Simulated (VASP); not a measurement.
# Zr2Se3S3 in VASP: a series of runs

Aim: see how the results for Zr2Se3S3 move with the level of theory and the settings. Levels: PBEsol, r2SCAN+rVV10. Tasks: single point.

All numbers are computed with VASP 6.6.1; they aren't measurements. Logs are shortened: lines on timing, memory, paths and dates and some standing lists are left out, and cuts for length are marked.

**1. The cell of the first run**

It takes space group Pm (No. 6, monoclinic). The conventional cell has a = 5.278 Å, b = 3.674 Å, c = 9.438 Å, α = 90.00°, β = 97.55°, γ = 90.00°. Zr (site symmetry m) has 2 S at 2.58 Å and 6 Se at 2.73 to 2.81 Å within 3.4 Å. Zr (site symmetry m) has 4 S at 2.59 to 2.60 Å and 4 Se at 2.72 to 2.81 Å within 3.4 Å. Se (site symmetry m) has 2 S at 2.24 to 3.07 Å and 2 Zr at 2.73 Å within 3.1 Å. Within 3.7 Å of Se (site symmetry m) lie 4 Zr at 2.72 to 2.81 Å and 4 S at 3.35 to 3.68 Å and 8 Se at 3.38 to 3.67 Å. Se (site symmetry m) has 4 Zr at 2.73 to 2.81 Å and 6 Se at 3.38 to 3.67 Å and 5 S at 3.45 to 3.61 Å within 3.7 Å. Within 2.8 Å of S (site symmetry m) lie 1 S at 2.08 Å and 2 Zr at 2.60 Å. Within 3.1 Å of S (site symmetry m) lie 2 Se at 2.24 to 3.07 Å and 2 Zr at 2.58 Å. Within 2.8 Å of S (site symmetry m) lie 1 S at 2.08 Å and 2 Zr at 2.59 Å.

**2. Single point, PBEsol**

File INCAR:

```
SYSTEM = Zr2Se3S3
PREC     = Accurate       ! precision mode
ENCUT    = 500            ! plane-wave cutoff, eV
EDIFF    = 1E-6           ! SCF threshold, eV
ISMEAR   = -1             ! smearing method
SIGMA    = 0.03           ! smearing width, eV
LREAL    = .FALSE.        ! projectors in reciprocal space
LASPH    = .TRUE.         ! aspherical terms in the spheres
NELM     = 120            ! most SCF steps
ALGO     = Normal         ! electronic algorithm
ISIF     = 2              ! what is computed and relaxed
LWAVE    = .FALSE.        ! write WAVECAR
LCHARG   = .FALSE.        ! write CHGCAR
GGA      = PS             ! functional
NBANDS   = 40             ! bands
GGA_COMPAT= .FALSE.
```

File KPOINTS:

```
Automatic mesh
0
G
  4 6 2
  0 0 0
```

File POSCAR:

```
Zr2Se3S3
1.0
    5.2771663575      0.0000000000     -0.0646079204
    0.0000000000      3.6738028852      0.0000000000
   -1.1258797002      0.0000000000      9.3709376075
Zr Se S
2 3 3
Direct
    0.7125536273      0.5000000000      0.3424206805
    0.2846390317      0.0000000000      0.6602342152
    0.4643546198      0.0000000000      0.1594922232
    0.2360035881      0.5000000000      0.4451637527
    0.7604299081      0.0000000000      0.5579237264
    0.1277721420      0.5000000000      0.8229604805
    0.8923248485      0.0000000000      0.1918493536
    0.5219222345      0.5000000000      0.8199565680
```

Potentials or basis: VASP PAW PBE potentials, release 64 (Zr_sv, Se, S).

The run is started by

```bash
cat potpaw_PBE.64/Zr_sv/POTCAR potpaw_PBE.64/Se/POTCAR potpaw_PBE.64/S/POTCAR > POTCAR
mpirun -np 1 vasp_std > vasp.out
```

OUTCAR:

```text
SYSTEM = Zr2Se3S3
   PREC = Accurate
   ENCUT = 500
   EDIFF = 1E-6
   ISMEAR = -1
   LREAL = .FALSE.
   LASPH = .TRUE.
   NELM = 120
   ISIF = 2
   GGA = PS

 ion  position               nearest neighbor table
   1  0.713  0.500  0.342-   7 2.58   7 2.58   5 2.73   5 2.73   3 2.73   3 2.73   4 2.80   4 2.81

   2  0.285  0.000  0.660-   8 2.59   8 2.59   6 2.60   6 2.60   4 2.72   4 2.72   5 2.81   5 2.81

   3  0.464  0.000  0.159-   7 2.24   1 2.73   1 2.73
   4  0.236  0.500  0.445-   2 2.72   2 2.72   1 2.80   1 2.81
   5  0.760  0.000  0.558-   1 2.73   1 2.73   2 2.81   2 2.81
   6  0.128  0.500  0.823-   8 2.08   2 2.60   2 2.60
   7  0.892  0.000  0.192-   3 2.24   1 2.58   1 2.58
   8  0.522  0.500  0.820-   6 2.08   2 2.59   2 2.59

  LATTYP: Found a simple monoclinic cell.
 ALAT       =     5.2775618374
 B/A-ratio  =     0.6961174494
 C/A-ratio  =     1.7883883655
 COS(beta)  =    -0.1314336688

  Lattice vectors:

 A1 = (   5.2771663575,   0.0000000000,  -0.0646079204)
 A2 = (   0.0000000000,   3.6738028852,   0.0000000000)
 A3 = (  -1.1258797002,   0.0000000000,   9.3709376075)

Analysis of symmetry for initial positions (statically):
=====================================================================
 Subroutine PRICEL returns:
 Original cell was already a primitive cell.

 Routine SETGRP: Setting up the symmetry group for a
 simple monoclinic supercell.

 Subroutine GETGRP returns: Found  2 space group operations
 (whereof  2 operations were pure point group operations)
 out of a pool of  4 trial point group operations.

The static configuration has the point symmetry C_1h.

Analysis of symmetry for dynamics (positions and initial velocities):
=====================================================================
 Subroutine PRICEL returns:
 Original cell was already a primitive cell.

 Routine SETGRP: Setting up the symmetry group for a
 simple monoclinic supercell.

 Subroutine GETGRP returns: Found  2 space group operations
 (whereof  2 operations were pure point group operations)
 out of a pool of  4 trial point group operations.

The dynamic configuration has the point symmetry C_1h.

 Subroutine INISYM returns: Found  2 space group operations
 (whereof  2 operations are pure point group operations),
 and found     1 'primitive' translations

----------------------------------------------------------------------------------------

                                     Primitive cell

  volume of cell :     181.4097

  direct lattice vectors                    reciprocal lattice vectors
     5.277166357  0.000000000 -0.064607920     0.189774784  0.000000000  0.022800662
     0.000000000  3.673802885  0.000000000     0.000000000  0.272197511  0.000000000
    -1.125879700  0.000000000  9.370937608     0.001308402  0.000000000  0.106870107

  length of vectors
     5.277561837  3.673802885  9.438330188     0.191139579  0.272197511  0.106878116

  position of ions in fractional coordinates (direct lattice)
     0.712553627  0.500000000  0.342420680
     0.284639032  0.000000000  0.660234215
     0.464354620  0.000000000  0.159492223
     0.236003588  0.500000000  0.445163753
     0.760429908  0.000000000  0.557923726
     0.127772142  0.500000000  0.822960481
     0.892324849  0.000000000  0.191849354
     0.521922235  0.500000000  0.819956568

  ion indices of the primitive-cell ions
   primitive index   ion index
                 1           1
                 2           2
                 3           3
                 4           4
                 5           5
                 6           6
                 7           7
                 8           8

----------------------------------------------------------------------------------------

 KPOINTS: Automatic mesh

Automatic generation of k-mesh.
 Grid dimensions read from file:
 generate k-points for:    4    6    2

 Generating k-lattice:

  Cartesian coordinates                     Fractional coordinates (reciprocal lattice)
     0.047443696  0.000000000  0.005700165     0.250000000  0.000000000 -0.000000000
     0.000000000  0.045366252  0.000000000     0.000000000  0.166666667  0.000000000
     0.000654201  0.000000000  0.053435053     0.000000000  0.000000000  0.500000000

  Length of vectors
     0.047784895  0.045366252  0.053439058

  Shift w.r.t. Gamma in fractional coordinates (k-lattice)
     0.000000000  0.000000000  0.000000000

 Subroutine IBZKPT returns following result:
 ===========================================

 Found     24 irreducible k-points:

 Following reciprocal coordinates:
            Coordinates               Weight
  0.000000  0.000000  0.000000      1.000000
  0.250000  0.000000 -0.000000      2.000000
  0.500000  0.000000 -0.000000      1.000000
  0.000000  0.166667  0.000000      2.000000
  0.250000  0.166667 -0.000000      4.000000
  0.500000  0.166667 -0.000000      2.000000
[... 16 lines left out ...]
  0.250000  0.500000  0.500000      2.000000
  0.500000  0.500000  0.500000      1.000000
   k-points           NKPTS =     24   k-points in BZ     NKDIM =     24   number of bands    NBANDS=     40
   number of dos      NEDOS =    301   number of ions     NIONS =      8
   total plane-waves  NPLWV =  78400
   dimension x,y,z NGX =    40 NGY =   28 NGZ =   70
   dimension x,y,z NGXF=    80 NGYF=   56 NGZF=  140
   ions per type =               2   3   3
   NGX,Y,Z   is equivalent  to a cutoff of  12.60, 12.67, 12.33 a.u.
   NGXF,Y,Z  is equivalent  to a cutoff of  25.20, 25.34, 24.66 a.u.
 SYSTEM =  Zr2Se3S3
   PREC   = accura    normal or accurate (medium, high low for compatibility)
   ISTART =      0    job   : 0-new  1-cont  2-samecut
   ICHARG =      2    charge: 1-file 2-atom 10-const
   ISPIN  =      1    spin polarized calculation?
   LNONCOLLINEAR =      F non collinear calculations
   LSORBIT =      F    spin-orbit coupling
   LASPH  =      T    aspherical Exc in radial PAW
   ENCUT  =  500.0 eV  36.75 Ry    6.06 a.u.   9.62  6.70 17.21*2*pi/ulx,y,z
   NELM   =    120;   NELMIN=  2; NELMDL= -5     # of ELM steps
   EDIFF  = 0.1E-05   stopping-criterion for ELM
   LREAL  =      F    real-space projection
   EDIFFG = 0.1E-04   stopping-criterion for IOM
   NSW    =      0    number of steps for IOM
   IBRION =     -1    ionic relax: 0-MD 1-quasi-New 2-CG
   NFREE  =      0    steps in history (QN), initial steepest desc. (CG)
   ISIF   =      2    stress and relaxation
   ISYM   =      2    0-nonsym 1-usesym 2-fastsym
   POTIM  = 0.5000    time-step for ionic-motion
   TEBEG  =    0.0;   TEEND  =   0.0 temperature during run
   PSTRESS=    0.0 pullay stress
   NELECT =      60.0000    total number of electrons
   NUPDOWN=      -1.0000    fix difference up-down
   EMIN   =  10.00;   EMAX   =-10.00  energy-range for DOS
   EFERMI =   0.00;   METHOD = LEGACY
   ISMEAR =    -1;   SIGMA  =   0.03  broadening in eV -4-tet -1-fermi 0-gaus
   EFERMI_NEDOS =   21; number of points for ismear=-14 and -15
   IALGO  =     38    algorithm
   IMIX   =      4    mixing-type and parameters
     AMIX     =   0.40;   BMIX     =  1.00
     AMIX_MAG =   1.60;   BMIX_MAG =  1.00
  volume/ion in A,a.u.               =      22.68       153.03
  Fermi-wavevector in a.u.,A,eV,Ry     =   1.132153  2.139459 17.439545  1.281770
  Thomas-Fermi vector in A             =   2.268853
   LORBIT       =      0    0 simple, 1 ext, 2 COOP (PROOUT), +10 PAW based schemes
   GGA     = PS    functional components
   LHFCALC =     F    Hartree Fock is set to
   AEXX    =    0.0000 exact exchange contribution
   IVDW    =     0    specifies the selected vdW correction
   LEPSILON=     F    determine dielectric tensor
   LRPA    =     F    only Hartree local field effects (RPA)
 non-spin polarized calculation
  energy-cutoff  :      500.00
  volume of cell :      181.41
 maximum number of plane-waves:      4637
 NGX is ok and might be reduce to    40
   NGX = 19   NGY = 13   NGZ = 35

 number of electron      60.0000003 magnetization

 Free energy of the ion-electron system (eV)
  ---------------------------------------------------
  ext. energy  EPLUGINS =         0.00000000
  ---------------------------------------------------
  free energy    TOTEN  =       -52.16654277 eV

  energy without entropy =      -52.16647969  energy(sigma->0) =      -52.16651123

 E-fermi :   5.2971     XC(G=0):  -9.8387

 val. band max:        5.1235455034   @ k =   0.0000   0.0000   0.0000
 cond. band min:       5.4730260905   @ k =   0.0000   0.0000   0.5000
 fundamental gap:      0.3494805871
 Fermi energy:         5.2970904152

 k-point     1 :       0.0000    0.0000    0.0000
  band No.  band energies     occupation
      1     -43.9990      2.00000
      2     -43.9535      2.00000
      3     -22.1965      2.00000
      4     -22.1317      2.00000
      5     -22.0826      2.00000
      6     -22.0272      2.00000
[... 32 lines left out ...]
     39       8.5449      0.00000
     40       9.2961      0.00000

 k-point     2 :       0.2500    0.0000   -0.0000
  band No.  band energies     occupation
      1     -43.9989      2.00000
      2     -43.9535      2.00000
      3     -22.1948      2.00000
      4     -22.1348      2.00000
      5     -22.0823      2.00000
      6     -22.0272      2.00000
[... 32 lines left out ...]
     39       8.8606      0.00000
     40       8.8615      0.00000

 k-point     3 :       0.5000    0.0000   -0.0000
  band No.  band energies     occupation
      1     -43.9989      2.00000
      2     -43.9534      2.00000
      3     -22.1929      2.00000
      4     -22.1382      2.00000
      5     -22.0821      2.00000
      6     -22.0272      2.00000
[... 853 lines left out ...]
  band No.  band energies     occupation
      1     -43.9884      2.00000
      2     -43.9431      2.00000
      3     -22.3014      2.00000
      4     -22.2363      2.00000
      5     -22.1412      2.00000
      6     -22.0892      2.00000
[... 32 lines left out ...]
     39       9.0960      0.00000
     40       9.1913      0.00000

 k-point    24 :       0.5000    0.5000    0.5000
  band No.  band energies     occupation
      1     -43.9884      2.00000
      2     -43.9431      2.00000
      3     -22.3011      2.00000
      4     -22.2357      2.00000
      5     -22.1416      2.00000
      6     -22.0893      2.00000
[... 32 lines left out ...]
     39       9.1083      0.00000
     40       9.1524      0.00000

------------------------ aborting loop because EDIFF is reached ----------------------------------------

  FORCE on cell =-STRESS in cart. coord.  units (eV):
  Direction    XX          YY          ZZ          XY          YZ          ZX
  --------------------------------------------------------------------------------------
  -------------------------------------------------------------------------------------
  Total       -0.0848992      0.1183380      0.1259719      0.0000000      0.0000000      0.0029830
  in kB       -0.7498140      1.0451395      1.1125611      0.0000000      0.0000000      0.0263452
  external PRESSURE =       0.4692955 kB  Pullay stress =       0.0000000 kB

 VOLUME and BASIS-vectors are now :
 -----------------------------------------------------------------------------
  energy-cutoff  :      500.00
  volume of cell :      181.41
      direct lattice vectors                 reciprocal lattice vectors
     5.277166357  0.000000000 -0.064607920     0.189774784  0.000000000  0.022800662
     0.000000000  3.673802885  0.000000000     0.000000000  0.272197511  0.000000000
    -1.125879700  0.000000000  9.370937608     0.001308402  0.000000000  0.106870107

 POSITION                                       TOTAL-FORCE (eV/Angst)
 -----------------------------------------------------------------------------------
      3.37474      1.83690      3.16277        -0.000638      0.000000      0.000383
      0.75874      0.00000      6.16862        -0.000090      0.000000      0.011013
      2.27091      0.00000      1.46459        -0.005601      0.000000     -0.012042
      0.74423      1.83690      4.15635         0.000334      0.000000     -0.006417
      3.38476      0.00000      5.17914         0.000654      0.000000      0.006030
     -0.25228      1.83690      7.70366         0.096438      0.000000      0.001848
      4.49295      0.00000      1.74016         0.003948      0.000000     -0.015505
      1.83110      1.83690      7.65004        -0.095045      0.000000      0.014691
 -----------------------------------------------------------------------------------
    total drift:                               -0.000105      0.000000      0.000310

  FREE ENERGIE OF THE ION-ELECTRON SYSTEM (eV)
  ---------------------------------------------------
  free  energy   TOTEN  =       -52.1665427668 eV

  energy  without entropy=      -52.1664796915  energy(sigma->0) =      -52.16651123
```

It took 4.2 min on 1 thread of Oxide Virtual Turin-like, shared host; peak memory 0.31 GiB.

Results:

* Free energy: -52.1665 eV
* Pressure: 0.0 GPa
* Largest force: 0.096 eV/Å
* Band gap on the k mesh: 0.35 eV (least direct gap 0.41 eV)

Forces in eV/Å, atoms in the order of the input:
```
Zr  -0.001  0.000  0.000
Zr   0.000  0.000  0.011
Se  -0.006  0.000 -0.012
Se   0.000  0.000 -0.006
Se   0.001  0.000  0.006
S    0.096  0.000  0.002
S    0.004  0.000 -0.016
S   -0.095  0.000  0.015
```

Caveat: semilocal functionals underestimate gaps, and a narrow one can read as zero; the PAW data sets were made with another functional, which shifts forces and pressure a little; this functional lacks dispersion, which binds layers or chains, so the pressure and a relaxed spacing across them are unreliable. A k mesh can miss the band edges.

**3. Single point, PBEsol**

Changes to INCAR since step 2:

```diff
@@ -5,3 +5,3 @@
 ISMEAR   = -1             ! smearing method
-SIGMA    = 0.03           ! smearing width, eV
+SIGMA    = 0.05           ! smearing width, eV
 LREAL    = .FALSE.        ! projectors in reciprocal space
```

KPOINTS is that of step 2.

File POSCAR:

```
Zr2Se3S3
1.0
    5.2774793449     -0.0001415177     -0.0701997203
   -0.0000954614      3.6732465821     -0.0005615419
   -1.1355967556     -0.0014089553      9.3750455717
Zr Se S
2 3 3
Direct
    0.7148870096      0.5080658321      0.3466635559
    0.2881100661      0.0082963705      0.6644226493
    0.4657421351      0.0078602729      0.1640205367
    0.2387657462      0.5082681286      0.4494647556
    0.7635291736      0.0082234807      0.5620550796
    0.1316418851      0.5084778445      0.8268334850
    0.8938758386      0.0080025628      0.1960156538
    0.5258611975      0.5084299756      0.8242230595
```

Potentials or basis: VASP PAW PBE potentials, release 64 (Zr_sv, Se, S).

The run is started by

```bash
cat potpaw_PBE.64/Zr_sv/POTCAR potpaw_PBE.64/Se/POTCAR potpaw_PBE.64/S/POTCAR > POTCAR
mpirun -np 1 vasp_std > vasp.out
```

Wall time 6.4 min (1 thread of Oxide Virtual Turin-like, shared host); peak memory 0.33 GiB.

The run converged. Its results:

```
Free energy            : -52.1667 eV
Pressure               : 0.1 GPa
Largest force          : 0.097 eV/Å
Band gap on the k mesh : 0.35 eV (least direct gap 0.41 eV)
```

Forces on the atoms (eV/Å):
```
Zr   0.001  0.001  0.001
Zr   0.005  0.001  0.007
Se  -0.004  0.000 -0.019
Se  -0.002 -0.001 -0.016
Se   0.000  0.000  0.015
S    0.091 -0.001  0.010
S    0.004  0.000 -0.015
S   -0.095  0.000  0.017
```

Stress tensor (GPa, compression positive):
```
-0.08  0.00  0.00
 0.00  0.13  0.00
 0.00  0.00  0.15
```

Levels at points of the mesh, in eV from the valence-band top:
| k point | band 28 | band 29 | band 30 | band 31 | band 32 | band 33 |
| --- | --- | --- | --- | --- | --- | --- |
| (0.00, 0.00, 0.00) | -1.01 | -0.42 | 0.00 | 0.52 | 0.89 | 2.67 |
| (0.50, 0.00, 0.00) | -0.95 | -0.72 | -0.52 | 0.53 | 0.78 | 0.96 |
| (0.00, 0.50, 0.00) | -2.01 | -1.64 | -1.53 | 2.25 | 2.27 | 2.64 |
| (0.50, 0.50, 0.00) | -2.08 | -1.66 | -1.55 | 0.66 | 0.98 | 2.47 |
| (0.00, 0.00, 0.50) | -1.00 | -0.42 | -0.06 | 0.35 | 1.04 | 2.58 |
| (0.50, 0.00, 0.50) | -1.31 | -0.76 | -0.60 | 0.40 | 0.87 | 1.01 |
| (0.00, 0.50, 0.50) | -2.08 | -1.62 | -1.55 | 2.25 | 2.27 | 2.65 |
| (0.50, 0.50, 0.50) | -2.00 | -1.67 | -1.61 | 0.66 | 1.00 | 2.54 |

Caveat: semilocal functionals underestimate gaps, and a narrow one can read as zero; the PAW data sets were made with another functional, which shifts forces and pressure a little. A k mesh can miss the band edges.

(Continued in part 2 of 2.)
